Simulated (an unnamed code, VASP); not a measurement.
## LaCuSeO in two plane-wave programs

One calculation is typed for both programs; each brings its own data sets and cutoff. How far apart do they land? The cell is taken from a series of VASP runs on this material, whose earlier steps may have relaxed, scaled or displaced it; both programs get it as it stands.

Main program and level: unnamed code; plane waves, with VASP 6.6.1 beside it; band structure at HSE06.

### 1. Set-up

It takes space group P4/nmm (No. 129, tetragonal). The conventional cell has a = 4.067 Å, b = 4.067 Å, c = 8.797 Å, α = 90.00°, β = 90.00°, γ = 90.00°. Nearest to La lie 4 O at 2.37 Å. Nearest to Se lie 4 Cu at 2.50 Å. Nearest to Cu lie 4 Se at 2.50 Å. Nearest to O lie 4 La at 2.37 Å. Farther neighbours and most contacts between anions are not listed.

### 2. The unnamed code: band structure, HSE06

The unnamed code runs on its default PAW (the set named soft_2) files.

The same path points are solved in both programs, so levels can be compared one by one.

The input, input.yaml:

```yaml
crystal:
  lattice:
    - [4.06712, 0.0, 0.0]
    - [0.0, 4.06712, 0.0]
    - [0.0, 0.0, 8.7975]
  atoms:
    - { symbol: La, position: [0.0, 0.5, 0.8615238385] }
    - { symbol: La, position: [0.5, 0.0, 0.1384761615] }
    - { symbol: Se, position: [0.0, 0.5, 0.3353802101] }
    - { symbol: Se, position: [0.5, 0.0, 0.6646197899] }
    - { symbol: Cu, position: [0.0, 0.0, 0.5] }
    - { symbol: Cu, position: [0.5, 0.5, 0.5] }
    - { symbol: O, position: [0.0, 0.0, 0.0] }
    - { symbol: O, position: [0.5, 0.5, 0.0] }
hamiltonian:
  xc: { exchange: pbe, correlation: pbe, exx: { coeff: 0.25, omega: 0.2 } }
  pseudopotentials: { kind: paw }
kpoints:
  mp_grid: { grid: [4, 4, 2] }
  band_path:
    path:
      - [0.0, 0.0, 0.0]
      - [0.0, 0.42857, 0.0]
      - [0.28571, 0.5, 0.0]
      - [0.28571, 0.28571, 0.0]
      - [0.0, 0.0, 0.07143]
      - [0.0, 0.0, 0.5]
      - [0.0, 0.42857, 0.5]
      - [0.35714, 0.5, 0.5]
      - [0.28571, 0.28571, 0.5]
      - [0.0, 0.5, 0.14286]
      - [0.5, 0.5, 0.0]
      - [0.5, 0.5, 0.5]
    npoints: 1
scf:
  occupations: { method: gaussian, width: 0.03 }
  n_extra_bands: 10
output:
  forces: true
  stress: true
  eigenvalues: true
```

The run is started by

```sh
> dft run input.yaml --threads 4 --pin off --max-ram 9216MiB --backend cpu --events-out ev --progress --plain --runs-dir out
```

Numbers of over 12 decimals in the logs are rounded to 6 here.

The program printed:

```text
Warning: output.stress: scf.convergence.dr2_threshold = 1e-7 eV (the SCF's general default) is looser than the 8e-10 eV advised for a printed stress (1e-10 eV for each atom of the cell: 8). What an SCF threshold leaves in a stress goes as its square root, and in the free energy as the threshold itself, and one threshold admits the most on a small cell: [figures from the program's tests cut] Set scf.convergence.dr2_threshold to 8e-10 eV or tighter. The threshold is an SCF's pass mark: one that does not reach it within its budget of iterations ends unconverged, or closes short of it on a stop that the run arms, and scf.convergence.dr2_threshold's page says what that costs each kind of run
Warning: output.stress: scf.exx.energy_threshold = 1e-6 eV is looser than the 8e-8 eV advised for a stress under a hybrid functional (1e-8 eV for each atom of the cell: 8). Every SCF of the exchange loop can meet its threshold on dr2 while the loop round them stops early: no threshold on dr2 bounds what that leaves in the stress. Set scf.exx.energy_threshold to 8e-8 eV or tighter. The threshold is the loop's pass mark: a loop that does not reach it within its budget of cycles ends unconverged, and scf.exx.energy_threshold's page has the law
scf.n_extra_bands = 10 over 52 filled bands (N_el = 104.0): the run solves 62 bands
Engine: dft, aarch64-unknown-linux-gnu
Pseudopotentials: kind: paw
Pseudopotential: La, paw, valence charge 11, recommended cutoff 420 eV (normal), La.paw
Pseudopotential: Se, paw, valence charge 16, recommended cutoff 420 eV (normal), Se.paw
Pseudopotential: Cu, paw, valence charge 19, recommended cutoff 420 eV (normal), Cu.paw
Pseudopotential: O, paw, valence charge 6, recommended cutoff 420 eV (normal), O.paw
Functional definition: unnamed
  parameter a_1 = 0.25
  parameter omega_1 = 0.2/angstrom
  exchange = pbe_x + (-a_1)*pbe_x_sr(omega_1) + a_1*exact_x_sr(omega_1)
  correlation = pbe_c
Crystal: 8 atoms, lattice volume = 145.524 Å³
Basis set: ecut = 420 eV, 2837 PW (Γ), exchange–correlation on 60×60×120 points (8 copies of the dense FFT grid, shifted against one another)
Bands: 62, of which v1, the nominal top of the filled ones, is band 52 counted from 1 (51 counted from 0)
Symmetry: 16 space group operations
Space group: P4/nmm (ITA 129), of the structure as read, at distance tolerance 5.3e-5 Å
k-points: 12 of 32
Non-local potential: La, projectors of the file, l = 0: 3, l = 1: 2, l = 2: 2, l = 3: 3
Non-local potential: Se, projectors of the file, l = 0: 2, l = 1: 2, l = 2: 3, l = 3: 1
Non-local potential: Cu, projectors of the file, l = 0: 3, l = 1: 2, l = 2: 3, l = 3: 1
Non-local potential: O, projectors of the file, l = 0: 2, l = 1: 2, l = 2: 1
PAW form: soft (Blöchl's): semilocal exchange-correlation on the pseudo side does not see the compensation charge
PAW frozen core: La, regenerated for the run's functional, and the local potential with it (the file was generated under x = pbe(κ = 0.804, μ = 0.219515), c = pbe(β = 0.066725))
PAW frozen core: Se, regenerated for the run's functional, and the local potential with it (the file was generated under x = pbe(κ = 0.804, μ = 0.219515), c = pbe(β = 0.066725))
PAW frozen core: Cu, regenerated for the run's functional, and the local potential with it (the file was generated under x = pbe(κ = 0.804, μ = 0.219515), c = pbe(β = 0.066725))
PAW frozen core: O, regenerated for the run's functional, and the local potential with it (the file was generated under x = pbe(κ = 0.804, μ = 0.219515), c = pbe(β = 0.066725))
PAW one-centre angular grid: La, 590 points (default); XC on 64 Gauss nodes
PAW one-centre angular grid: Se, 590 points (default); XC on 64 Gauss nodes
PAW one-centre angular grid: Cu, 590 points (default); XC on 64 Gauss nodes
PAW one-centre angular grid: O, 110 points (default); XC on 96 Gauss nodes
Initial density: superposition of atomic densities (neutral atoms: chi_scale 0, normalization atom), corrected by the library's trained network
Initial wavefunctions: pseudopotential atomic-orbital guess
Functional: x = pbe(κ = 0.804, μ = 0.219515), c = pbe(β = 0.066725), warm-up for x = pbe(κ = 0.804, μ = 0.219515) + 0.25 (exact − pbe) at short range (hse, ω = 0.2 Å⁻¹), c = pbe(β = 0.066725)
SCF iter   1: F=—  HF=-37834.601282 eV  |F-HF|=—  |Δ(HF+E_count)|=         —  Δρ=1.87e-3  dr2=2.53e-3  ethr=1.77e-3  ⟨swp⟩=6.6  Hψ=3228  notcnv=0
preconditioner: auto → none  [insulator: Δε(μ)=1.473 eV  Ē_g=9.597 eV  σ=0.030 eV  W_gap=1.00  n_scr=38 (ndim 8)  ℏωp=24.6 eV  f_vac=0.001  D(μ)=0.00/eV (n_scr^D=0)]
SCF iter   2: F=—  HF=-37834.608106 eV  |F-HF|=—  |Δ(HF+E_count)|=   6.82e-3  Δρ=1.03e-3  dr2=7.03e-4  ethr=2.43e-6  ⟨swp⟩=13.8  Hψ=3467  notcnv=5  defer=2
SCF iter   3: F=—  HF=-37834.608593 eV  |F-HF|=—  |Δ(HF+E_count)|=   4.87e-4  Δρ=5.36e-4  dr2=2.28e-4  ethr=6.76e-7  ⟨swp⟩=5.3  Hψ=2068  notcnv=0
SCF iter   4: F=-37834.608678 eV  HF=-37834.608684 eV  |F-HF|=6.06e-6  |Δ(HF+E_count)|=   9.07e-5  Δρ=1.85e-4  dr2=2.85e-5  ethr=2.20e-7  ⟨swp⟩=5.0  Hψ=1819  notcnv=0
SCF 1 stopped early in 4 iterations: F = -37834.608678 eV  dr2 = 2.85e-5
  greatest PAW one-centre occupation: 1.000 electrons in one spin orbital (limit 2), on the Cu atom at site 5 (counted from 0), in its partial waves of l = 0
[...]
Residual-converged pass: ⟨swp⟩=4.0  Hψ=2522  notcnv=0  max |occ|·‖R‖ = 6.0e-6 eV (tolerance 6.7e-6 eV)  dr2=8.98e-6  dr2_onsite=7.94e-7  max |Δocc| = 0.0e0
  greatest PAW one-centre occupation: 1.000 electrons in one spin orbital (limit 2), on the Cu atom at site 5 (counted from 0), in its partial waves of l = 1
hybrid outer 1: dexx = +7.813e-2 eV, tail = 4.61e-4 eV
Exchange kernel: α = 0.2500, screened, ω = 0.2000 Å⁻¹, Wigner–Seitz truncation, v(0) = 1117.8736 eV·Å³, q-mesh 4×4×2, nearest image of the exchange supercell L = 16.27 Å, pair-density grid 20×20×45, without the augmentation charges, whose exchange is taken in its separable form by FFT convolution over the k-point mesh (sized by the pseudopotential files, 30×30×60 at the most), smooth part of the exact exchange by density-matrix convolution
Frozen-core exchange: fock
SCF iter   1: F=—  HF=-37845.255028 eV  |F-HF|=—  |Δ(HF+E_count)|=         —  Δρ=8.67e-5  dr2=1.63e-5  ethr=2.22e-6  ⟨swp⟩=10.4  Hψ=2189  notcnv=0
preconditioner: auto → none  [insulator: Δε(μ)=2.709 eV  Ē_g=12.266 eV  σ=0.030 eV  W_gap=1.00  n_scr=38 (ndim 8)  ℏωp=24.6 eV  f_vac=0.003  D(μ)=0.00/eV (n_scr^D=0)]
iter 2 solved again at ethr=1.11e-9 eV; its pass at ethr=1.21e-8 eV (dr2=1.15e-6 eV) is discarded
SCF iter   2: F=—  HF=-37845.255031 eV  |F-HF|=—  |Δ(HF+E_count)|=   3.80e-6  Δρ=2.92e-5  dr2=1.67e-6  ethr=1.11e-9  ⟨swp⟩=4.5  Hψ=3939  notcnv=0  defer=21
SCF iter   3: F=—  HF=-37845.255036 eV  |F-HF|=—  |Δ(HF+E_count)|=   4.32e-6  Δρ=1.80e-5  dr2=4.67e-7  ethr=1.11e-9  ⟨swp⟩=6.9  Hψ=2507  notcnv=0  defer=18
SCF iter   4: F=—  HF=-37845.255036 eV  |F-HF|=—  |Δ(HF+E_count)|=   1.20e-7  Δρ=5.76e-6  dr2=3.42e-8  ethr=4.22e-10  ⟨swp⟩=4.3  Hψ=1742  notcnv=0  defer=1
SCF iter   5: F=—  HF=-37845.255036 eV  |F-HF|=—  |Δ(HF+E_count)|=   9.79e-8  Δρ=2.86e-6  dr2=2.85e-8  ethr=2.46e-11  ⟨swp⟩=7.4  Hψ=2659  notcnv=0  defer=33
SCF iter   6: F=-37845.255036 eV  HF=-37845.255036 eV  |F-HF|=1.50e-9  |Δ(HF+E_count)|=   6.30e-9  Δρ=1.18e-6  dr2=1.63e-9  ethr=2.46e-11  ⟨swp⟩=4.4  Hψ=1642  notcnv=0  defer=6
SCF 3 converged in 6 iterations: F = -37845.255036 eV  dr2 = 1.63e-9
  Residual-converged pass: ⟨swp⟩=4.0  Hψ=2048  notcnv=0  max |occ|·‖R‖ = 8.9e-7 eV (tolerance 8.9e-7 eV)  dr2=1.67e-9  dr2_onsite=4.06e-10  max |Δocc| = 0.0e0
hybrid outer 2: dexx = +5.270e-6 eV, tail = 1.91e-7 eV, Δε = 7.01e-3 eV (about 2.25e-4 eV left of the loop's levels), ΔF = 6.48e-3 eV/Å (tail 1.26e-3)
Exchange kernel: α = 0.2500, screened, ω = 0.2000 Å⁻¹, Wigner–Seitz truncation, v(0) = 1117.8736 eV·Å³, q-mesh 4×4×2, nearest image of the exchange supercell L = 16.27 Å, pair-density grid 20×20×45, without the augmentation charges, whose exchange is taken in its separable form by FFT convolution over the k-point mesh (sized by the pseudopotential files, 30×30×60 at the most), smooth part of the exact exchange by density-matrix convolution
Frozen-core exchange: fock
SCF iter   1: F=—  HF=-37845.255036 eV  |F-HF|=—  |Δ(HF+E_count)|=         —  Δρ=2.86e-6  dr2=8.32e-9  ethr=9.19e-10  ⟨swp⟩=13.8  Hψ=2448  notcnv=0
preconditioner: auto → none  [insulator: Δε(μ)=2.710 eV  Ē_g=12.254 eV  σ=0.030 eV  W_gap=1.00  n_scr=38 (ndim 8)  ℏωp=24.6 eV  f_vac=0.003  D(μ)=0.00/eV (n_scr^D=0)]
SCF iter   2: F=-37845.255036 eV  HF=-37845.255036 eV  |F-HF|=2.98e-10  |Δ(HF+E_count)|=  8.44e-10  Δρ=6.22e-7  dr2=8.24e-10  ethr=7.40e-12  ⟨swp⟩=4.2  Hψ=1930  notcnv=0
SCF 4 converged in 2 iterations: F = -37845.255036 eV  dr2 = 8.24e-10
  Residual-converged pass: ⟨swp⟩=2.9  Hψ=1777  notcnv=0  max |occ|·‖R‖ = 1.6e-6 eV (tolerance 1.6e-6 eV)  dr2=8.36e-10  dr2_onsite=6.85e-11  max |Δocc| = 0.0e0
hybrid outer 3: dexx = +3.870e-9 eV, tail = 1.87e-9 eV, Δε = 2.11e-4 eV (about 3.51e-5 eV left of the loop's levels), ΔF = 1.28e-4 eV/Å (tail 1.66e-4)
NSCF: frozen V_eff on 12 k-points
hybrid SCF converged: 3 outer / 16 inner (+4 warm-up), last move |dexx| = 3.87e-9 eV, tail = 1.87e-9 eV
Stability not checked: this state was not tested for a lower state beside it, because the functional holds exact exchange (a hybrid, or Hartree-Fock), whose exchange loop this test does not read (fock_operator; see scf.lower_state_search)
Free energy (F): -37845.255036 eV
Frozen-core exchange: fock
Harris-Foulkes:  -37845.255036 eV  (|F-HF|=2.98e-10)
Internal energy: -37845.255036 eV  (E = F + TS)
E sigma→0 (E₀):  -37845.255036 eV
Fermi energy:    12.718745 eV
--- Per-component energies (eV) ---
  E_band       = -1810.423088
  E_kinetic    = 1580.161882
  E_local      = -19568.590308  (includes V_loc(G=0)·N_el)
  E_nonlocal   = -88.111779
  E_hartree    = 9104.273389
  E_xc         = -655.043871
  E_vxc        = -728.366507  (∫ρ·V_xc dr)
  E_exx        = -440.593798  (= α·E_x^exact, valence–valence)
  E_paw        = -18059.418264  (= ΣΔE_a)
  E_vpaw       = -332.882702  (= ΣTr[D̂ρ^β])
  E_aug_tail   = 0.004164  (compensation charges beyond the density's cutoff)
  E_ewald      = -9714.950114
  E_core_change = -2.986335  (= ΣΔE_core)
  E_smearing   = -0.000000  (= −TS)
  E_closure    = -0.000002  (closes the sum)
  Σ components = -37845.255036   (vs F -37845.255036, Δ=0.00e0)
--- Forces (eV/Å), atoms counted from 1 ---
  atom   1  La     0.00000000     0.00000000    -0.06494800
  atom   2  La     0.00000000     0.00000000     0.06494800
  atom   3  Se     0.00000000     0.00000000    -0.41235820
  atom   4  Se     0.00000000     0.00000000     0.41235820
  atom   5  Cu    -0.00000000     0.00000000    -0.00000000
  atom   6  Cu    -0.00000000     0.00000000     0.00000000
  atom   7  O      0.00000000     0.00000000     0.00000000
  atom   8  O      0.00000000     0.00000000     0.00000000
  max |Σ_I F_I| component: 2.17e-19 eV/Å
--- Stress (GPa, compression-positive) ---
        0.381638       0.000000       0.000000
        0.000000       0.381638       0.000000
        0.000000       0.000000       0.793378
  P = ⅓ Tr σ = 0.5189 GPa (5.189 kbar)
--- Band table (eV; the first three rows and the last of 12) ---
  k-point 0: bands = [... 48 lower, 9.3442, 10.9723, 11.3639, 11.3639, 14.0734, 14.0923, 14.2612, 15.1222, ... 6 higher]
  k-point 1: bands = [... 48 lower, 9.4309, 10.4283, 11.2598, 11.2598, 14.2168, 14.3944, 14.6108, 14.7732, ... 6 higher]
  k-point 2: bands = [... 48 lower, 9.9033, 10.4005, 10.6631, 11.1314, 14.6209, 14.6506, 15.7246, 15.7610, ... 6 higher]
  k-point 11: bands = [... 48 lower, 8.8151, 8.8151, 9.4883, 9.4883, 15.0527, 15.0527, 15.7504, 15.7504, ... 6 higher]
```

Run time: 5.2 min. Hardware: 4 threads of Arm Neoverse N1, shared host; peak memory 2.7 GiB.

In the SCF lines HF is the Harris–Foulkes energy and dr2 the Hartree energy of the density residual, in eV; the loop may stop once dr2 is under the threshold and the program's other checks hold. Hψ counts applications of the Hamiltonian.

[end of part 1 of 2]

[Lines on the potential files, build, host, timing and source positions are cut from VASP's logs without a mark.]

[Logs are printed without paths, hosts, clocks, repeated set-up lines and the standing remarks that a program may print on its own settings, such as how far it seeks lower states.]

[Hosts, paths, dates, database ids (printed as entryN), source tags and the programs' standing remarks are cut or masked in the printed files.]
